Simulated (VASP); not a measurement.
# GdPd3 with r2SCAN + rVV10 + U: from relaxation to properties, part 4 of 23

Aim: relax GdPd3 with r2SCAN + rVV10 + U, compute its properties on that cell and hold them against experiment. The start is a cell from a database of measured crystal structures.

VASP 6.6.1, plane waves and PAW; the level of theory is named at each step.

Still holding for the runs below: The k-mesh is coarse for a metal.

So far. Step 2 (Magnetic order: ferromagnetic): The run ends ferromagnetic with a largest moment of 6.89 μB, and the mesh shows no gap.

The database entry behind the starting cell differs from later determinations by our own check (about 0.3 % short), so it need not match the best structure at ambient conditions.

## (3) Magnetic order: antiferromagnetic, q = (0, 0, 1/2) (continued)

Level of this step: r2SCAN with rVV10, DFT+U (Gd f 5 eV), spin-polarised from an antiferromagnetic start; plane waves and PAW (Gd, Pd) (VASP).

From OUTCAR (step 3):

```text
  LATTYP: Found a simple tetragonal cell.
 ALAT       =     4.0800000000
 C/A-ratio  =     2.0000000000

 Subroutine GETGRP returns: Found 16 space group operations
 (whereof 16 operations were pure point group operations)

The static configuration has the point symmetry D_4h.

 Found     20 irreducible k-points:

   k-points           NKPTS =     20   k-points in BZ     NKDIM =     20   number of bands    NBANDS=     63

   dimension x,y,z NGX =    28 NGY =   28 NGZ =   56
   dimension x,y,z NGXF=    56 NGYF=   56 NGZF=  112

   ENCUT  =  450.0 eV  33.07 Ry    5.75 a.u.   7.06  7.06 14.11*2*pi/ulx,y,z

   NELECT =      96.0000    total number of electrons

atom =   1  type =  1  l = 3

 onsite density matrix

spin component  1

  0.9918 -0.0000 -0.0001  0.0000  0.0000 -0.0000  0.0000
 -0.0000  0.9928 -0.0000 -0.0000  0.0000 -0.0000  0.0000
 -0.0001 -0.0000  0.9919  0.0000 -0.0000 -0.0000 -0.0000
  0.0000 -0.0000  0.0000  0.9918 -0.0000 -0.0000 -0.0000
  0.0000  0.0000 -0.0000 -0.0000  0.9919  0.0000  0.0001
 -0.0000 -0.0000 -0.0000 -0.0000  0.0000  0.9920 -0.0000
  0.0000  0.0000 -0.0000 -0.0000  0.0001 -0.0000  0.9918

spin component  2

  0.0055 -0.0000 -0.0014 -0.0000 -0.0000  0.0000 -0.0000
 -0.0000  0.0061  0.0000 -0.0000 -0.0000  0.0000 -0.0000
 -0.0014  0.0000  0.0062  0.0000 -0.0000  0.0000  0.0000
 -0.0000 -0.0000  0.0000  0.0045 -0.0000 -0.0000  0.0000
 -0.0000 -0.0000 -0.0000 -0.0000  0.0062  0.0000  0.0014
  0.0000  0.0000  0.0000 -0.0000  0.0000  0.0072 -0.0000
 -0.0000 -0.0000  0.0000  0.0000  0.0014 -0.0000  0.0055

 occupancies and eigenvectors

  o =  0.0045  v =  0.0000  0.0000  0.0000  0.0000  0.0000  0.0000  0.0000 -0.7902  0.0000 -0.6126 -0.0000 -0.0111  0.0000  0.0143      0.0000  0.0000  0.0000  0.0000  0.0000  0.0000  0.0000  0.0000  0.0000  0.0000  0.0000  0.0000  0.0000  0.0000
  o =  0.0045  v =  0.0000  0.0000  0.0000  0.0000  0.0000  0.0000  0.0000  0.0143  0.0000  0.0111 -0.0000 -0.6126  0.0000  0.7902      0.0000  0.0000  0.0000  0.0000  0.0000  0.0000  0.0000  0.0000  0.0000  0.0000  0.0000  0.0000  0.0000  0.0000
  o =  0.0045  v =  0.0000  0.0000  0.0000  0.0000  0.0000  0.0000  0.0000 -0.0000 -0.0000 -0.0000 -1.0000  0.0000 -0.0000 -0.0000      0.0000  0.0000  0.0000  0.0000  0.0000  0.0000  0.0000  0.0000  0.0000  0.0000  0.0000  0.0000  0.0000  0.0000
  o =  0.0061  v =  0.0000  0.0000  0.0000  0.0000  0.0000  0.0000  0.0000 -0.0000 -1.0000  0.0000  0.0000  0.0000  0.0000  0.0000      0.0000  0.0000  0.0000  0.0000  0.0000  0.0000  0.0000  0.0000  0.0000  0.0000  0.0000  0.0000  0.0000  0.0000
  o =  0.0072  v =  0.0000  0.0000  0.0000  0.0000  0.0000  0.0000  0.0000  0.0000  0.0000 -0.0000 -0.0000 -0.0000  1.0000 -0.0000      0.0000  0.0000  0.0000  0.0000  0.0000  0.0000  0.0000  0.0000  0.0000  0.0000  0.0000  0.0000  0.0000  0.0000
  o =  0.0073  v =  0.0000  0.0000  0.0000  0.0000  0.0000  0.0000  0.0000  0.6127 -0.0000 -0.7903 -0.0000 -0.0000 -0.0000 -0.0000      0.0000  0.0000  0.0000  0.0000  0.0000  0.0000  0.0000  0.0000  0.0000  0.0000  0.0000  0.0000  0.0000  0.0000
  o =  0.0073  v =  0.0000  0.0000  0.0000  0.0000  0.0000  0.0000  0.0000  0.0000  0.0000 -0.0000 -0.0000  0.7903  0.0000  0.6127      0.0000  0.0000  0.0000  0.0000  0.0000  0.0000  0.0000  0.0000  0.0000  0.0000  0.0000  0.0000  0.0000  0.0000
  o =  0.9918  v =  0.0000  0.0000  0.0000  1.0000 -0.0000  0.0000  0.0000  0.0000  0.0000  0.0000  0.0000  0.0000  0.0000  0.0000      0.0000  0.0000  0.0000  0.0000  0.0000  0.0000  0.0000  0.0000  0.0000  0.0000  0.0000  0.0000  0.0000  0.0000
  o =  0.9918  v =  0.0000  0.0000  0.0000  0.0000  0.5987  0.0000 -0.8010  0.0000  0.0000  0.0000  0.0000  0.0000  0.0000  0.0000      0.0000  0.0000  0.0000  0.0000  0.0000  0.0000  0.0000  0.0000  0.0000  0.0000  0.0000  0.0000  0.0000  0.0000
  o =  0.9918  v = -0.8010 -0.0000 -0.5987  0.0000  0.0000 -0.0000  0.0000  0.0000  0.0000  0.0000  0.0000  0.0000  0.0000  0.0000      0.0000  0.0000  0.0000  0.0000  0.0000  0.0000  0.0000  0.0000  0.0000  0.0000  0.0000  0.0000  0.0000  0.0000
  o =  0.9919  v =  0.5987 -0.0000 -0.8010  0.0000  0.0000 -0.0000  0.0000  0.0000  0.0000  0.0000  0.0000  0.0000  0.0000  0.0000      0.0000  0.0000  0.0000  0.0000  0.0000  0.0000  0.0000  0.0000  0.0000  0.0000  0.0000  0.0000  0.0000  0.0000
  o =  0.9919  v =  0.0000 -0.0000  0.0000 -0.0000  0.8010 -0.0000  0.5987  0.0000  0.0000  0.0000  0.0000  0.0000  0.0000  0.0000      0.0000  0.0000  0.0000  0.0000  0.0000  0.0000  0.0000  0.0000  0.0000  0.0000  0.0000  0.0000  0.0000  0.0000
  o =  0.9920  v =  0.0000 -0.0000 -0.0000 -0.0000  0.0000  1.0000  0.0000  0.0000  0.0000  0.0000  0.0000  0.0000  0.0000  0.0000      0.0000  0.0000  0.0000  0.0000  0.0000  0.0000  0.0000  0.0000  0.0000  0.0000  0.0000  0.0000  0.0000  0.0000
  o =  0.9928  v =  0.0000 -1.0000  0.0000  0.0000 -0.0000 -0.0000 -0.0000  0.0000  0.0000  0.0000  0.0000  0.0000  0.0000  0.0000      0.0000  0.0000  0.0000  0.0000  0.0000  0.0000  0.0000  0.0000  0.0000  0.0000  0.0000  0.0000  0.0000  0.0000

atom =   2  type =  1  l = 3

 onsite density matrix

spin component  1

  0.0055  0.0000 -0.0014 -0.0000 -0.0000  0.0000  0.0000
  0.0000  0.0061  0.0000 -0.0000  0.0000  0.0000 -0.0000
 -0.0014  0.0000  0.0062  0.0000  0.0000  0.0000  0.0000
 -0.0000 -0.0000  0.0000  0.0045  0.0000 -0.0000 -0.0000
[...]
o =  0.9918  v =  0.0000  0.0000  0.0000  0.0000  0.0000  0.0000  0.0000 -0.8010 -0.0000 -0.5987 -0.0000  0.0000 -0.0000  0.0000      0.0000  0.0000  0.0000  0.0000  0.0000  0.0000  0.0000  0.0000  0.0000  0.0000  0.0000  0.0000  0.0000  0.0000
  o =  0.9918  v =  0.0000  0.0000  0.0000  0.0000  0.0000  0.0000  0.0000  0.0000 -0.0000 -0.0000 -0.0000 -0.5987 -0.0000  0.8010      0.0000  0.0000  0.0000  0.0000  0.0000  0.0000  0.0000  0.0000  0.0000  0.0000  0.0000  0.0000  0.0000  0.0000
  o =  0.9919  v =  0.0000  0.0000  0.0000  0.0000  0.0000  0.0000  0.0000  0.5987 -0.0000 -0.8010 -0.0000  0.0000 -0.0000  0.0000      0.0000  0.0000  0.0000  0.0000  0.0000  0.0000  0.0000  0.0000  0.0000  0.0000  0.0000  0.0000  0.0000  0.0000
  o =  0.9919  v =  0.0000  0.0000  0.0000  0.0000  0.0000  0.0000  0.0000  0.0000  0.0000 -0.0000  0.0000 -0.8010 -0.0000 -0.5987      0.0000  0.0000  0.0000  0.0000  0.0000  0.0000  0.0000  0.0000  0.0000  0.0000  0.0000  0.0000  0.0000  0.0000
  o =  0.9920  v =  0.0000  0.0000  0.0000  0.0000  0.0000  0.0000  0.0000  0.0000  0.0000  0.0000 -0.0000  0.0000 -1.0000  0.0000      0.0000  0.0000  0.0000  0.0000  0.0000  0.0000  0.0000  0.0000  0.0000  0.0000  0.0000  0.0000  0.0000  0.0000
  o =  0.9928  v =  0.0000  0.0000  0.0000  0.0000  0.0000  0.0000  0.0000  0.0000 -1.0000  0.0000  0.0000 -0.0000 -0.0000 -0.0000      0.0000  0.0000  0.0000  0.0000  0.0000  0.0000  0.0000  0.0000  0.0000  0.0000  0.0000  0.0000  0.0000  0.0000

 E-fermi :   7.7650

 spin component 1
 k-point     1 :       0.0000    0.0000    0.0000
  band No.  band energies     occupation
    ...
     44       7.1724      1.00011
     45       7.6737      0.84524
     46       7.6742      0.84369
     47       7.6742      0.84369
     48       7.6757      0.83931
     49      10.1802     -0.00000
     50      10.1802     -0.00000
     51      10.7905     -0.00000
     52      11.5826     -0.00000
     53      11.5857     -0.00000
    ...

 k-point     2 :       0.1667    0.0000    0.0000
  band No.  band energies     occupation
    ...
     44       6.9907      1.00000
     45       7.1544      1.00007
     46       7.1557      1.00007
     47       7.3033      1.00261
     48       7.6747      0.84224
     49       9.7569     -0.00000
     50      10.1672     -0.00000
     51      10.4702     -0.00000
     52      10.6639     -0.00000
     53      11.3699     -0.00000
    ...

 k-point     3 :       0.3333    0.0000    0.0000
  band No.  band energies     occupation
    ...
     45       6.6614      1.00000
     46       6.7693      1.00000
     47       7.0861      1.00001
     48       7.6218      0.96523
     49       7.6757      0.83924
     50      10.0929     -0.00000
     51      10.2349     -0.00000
     52      10.5496     -0.00000
     53      10.6383     -0.00000
     54      10.9016     -0.00000
    ...

 k-point     4 :       0.5000    0.0000    0.0000
  band No.  band energies     occupation
    ...
     45       6.2610      1.00000
     46       6.3497      1.00000
     47       6.7844      1.00000
     48       6.9853      1.00000
     49       7.6762      0.83770
     50      10.0626     -0.00000
     51      10.0659     -0.00000
     52      10.0901     -0.00000
     53      10.2002     -0.00000
     54      10.8533     -0.00000
    ...

  Total        2.3542248      2.3542248      2.3318087      0.0000000      0.0000000      0.0000000
  in kB       27.7682192     27.7682192     27.5038196      0.0000000      0.0000000      0.0000000
  external PRESSURE =      27.6800860 kB  Pullay stress =       0.0000000 kB

  energy-cutoff  :      450.00
  volume of cell :      135.83
      direct lattice vectors                 reciprocal lattice vectors
     4.080000000  0.000000000  0.000000000     0.245098039  0.000000000  0.000000000
     0.000000000  4.080000000  0.000000000     0.000000000  0.245098039  0.000000000
     0.000000000  0.000000000  8.160000000     0.000000000  0.000000000  0.122549020

 POSITION                                       TOTAL-FORCE (eV/Angst)
 -----------------------------------------------------------------------------------
      0.00000      0.00000      0.00000         0.000000      0.000000      0.000000
      0.00000      0.00000      4.08000         0.000000      0.000000      0.000000
      0.00000      2.04000      2.04000        -0.000000     -0.000000     -0.000000
      0.00000      2.04000      6.12000        -0.000000     -0.000000      0.000000
      2.04000      0.00000      2.04000        -0.000000     -0.000000     -0.000000
      2.04000      0.00000      6.12000        -0.000000     -0.000000      0.000000
      2.04000      2.04000      0.00000        -0.000000     -0.000000      0.000000
      2.04000      2.04000      4.08000        -0.000000     -0.000000      0.000000
 -----------------------------------------------------------------------------------
    total drift:                               -0.000000      0.000000      0.000000

  FREE ENERGIE OF THE ION-ELECTRON SYSTEM (eV)
  ---------------------------------------------------
  free  energy   TOTEN  =      -223.4203242206 eV

  energy  without entropy=     -223.4061681328  energy(sigma->0) =     -223.41560552

 total charge
# of ion       s       p       d       f       tot
--------------------------------------------------
    1        2.073   5.643   0.597   6.978  15.290
    2        2.073   5.643   0.597   6.978  15.290
    3        0.541   0.390   8.617   0.000   9.548
    4        0.541   0.390   8.617   0.000   9.548
    5        0.541   0.390   8.617   0.000   9.548
    6        0.541   0.390   8.617   0.000   9.548
    7        0.541   0.390   8.617   0.000   9.548
    8        0.541   0.390   8.617   0.000   9.548
--------------------------------------------------
tot          7.391  13.628  52.893  13.956  87.867

 magnetization (x)
# of ion       s       p       d       f       tot
--------------------------------------------------
    1        0.000  -0.123   0.084   6.898   6.859
    2       -0.000   0.123  -0.084  -6.898  -6.859
    3        0.000   0.000   0.000   0.000   0.000
    4        0.000   0.000   0.000   0.000   0.000
    5        0.000   0.000   0.000   0.000   0.000
    6        0.000   0.000   0.000   0.000   0.000
    7       -0.001   0.012  -0.030   0.000  -0.019
    8        0.001  -0.012   0.030   0.000   0.019
--------------------------------------------------
tot          0.000   0.000  -0.000   0.000  -0.000

[... 6 further parts left out ...]
```

At this level the cell is under a pressure of 2.8 GPa, so at these settings it is away from equilibrium.

Numbers from this step:

| Property | Result |
| --- | --- |
| SCF cycles | 24 |
| electrons | 96 |
| bands | 63 |
| symmetry operations | 16 |
| free energy (TOTEN) | -223.4203 eV |
| energy at zero smearing | -223.4156 eV |
| Fermi energy | 7.765 eV |
| pressure | 2.768 GPa |

Spin moment in the PAW sphere by atom:

```tsv
atom	spin moment in the PAW sphere (μB)
Gd1	6.86
Gd2	-6.86
Pd3	0.00
Pd4	0.00
Pd5	0.00
Pd6	0.00
Pd7	-0.02
Pd8	0.02
```

The energy lies +4.6 meV an atom from the first pattern. The run ends antiferromagnetic with a largest moment of 6.86 μB, and the mesh shows no gap.

Wall times in the study that this comes from, which may hold more runs than are used here (VASP, r2SCAN+U+rVV10, spin-polarised, GdPd3, cutoff 450 eV), all on 8 MPI ranks of Intel Xeon 6975P-C (Granite Rapids), shared host:

| run | atoms | k-mesh | runs | wall time |
| --- | --- | --- | --- | --- |
| SCF | 4 | 6×6×6 | 1 | 52 s |
| SCF | 8 | 6×6×3 | 1 | 2.7 min |
| SCF | 8 | 6×6×6 | 2 | 4.2 to 5.2 min each |
| cell relaxation | 8 | 7×7×7 | 2 | 5.6 to 14 min each |
| SCF | 8 | 7×7×7 | 8 | 2.9 to 8.9 min each |
| SCF and bands | 8 | 7×7×7 | 1 | 17 min |
| SCF and DOS | 8 | 10×10×10 | 1 | 11 min |
| finite displacements | 8 | 7×7×7 | 1 | 44 min |

(Continued in part 5 of 23.)

[Lines on the potential files, build, host, timing and source positions are cut from VASP's logs without a mark.]

[Logs are printed without paths, hosts, clocks, repeated set-up lines and the standing remarks that a program may print on its own settings, such as how far it seeks lower states.]

[Hosts, paths, dates, database ids (printed as entryN), source tags and the programs' standing remarks are cut or masked in the printed files.]

[A measured line is paired with the nearest computed mode of its activity, which favours agreement.]

[In band tables of VASP the shares of atoms and orbitals are scaled to a sum of 1 inside the atoms' spheres.]
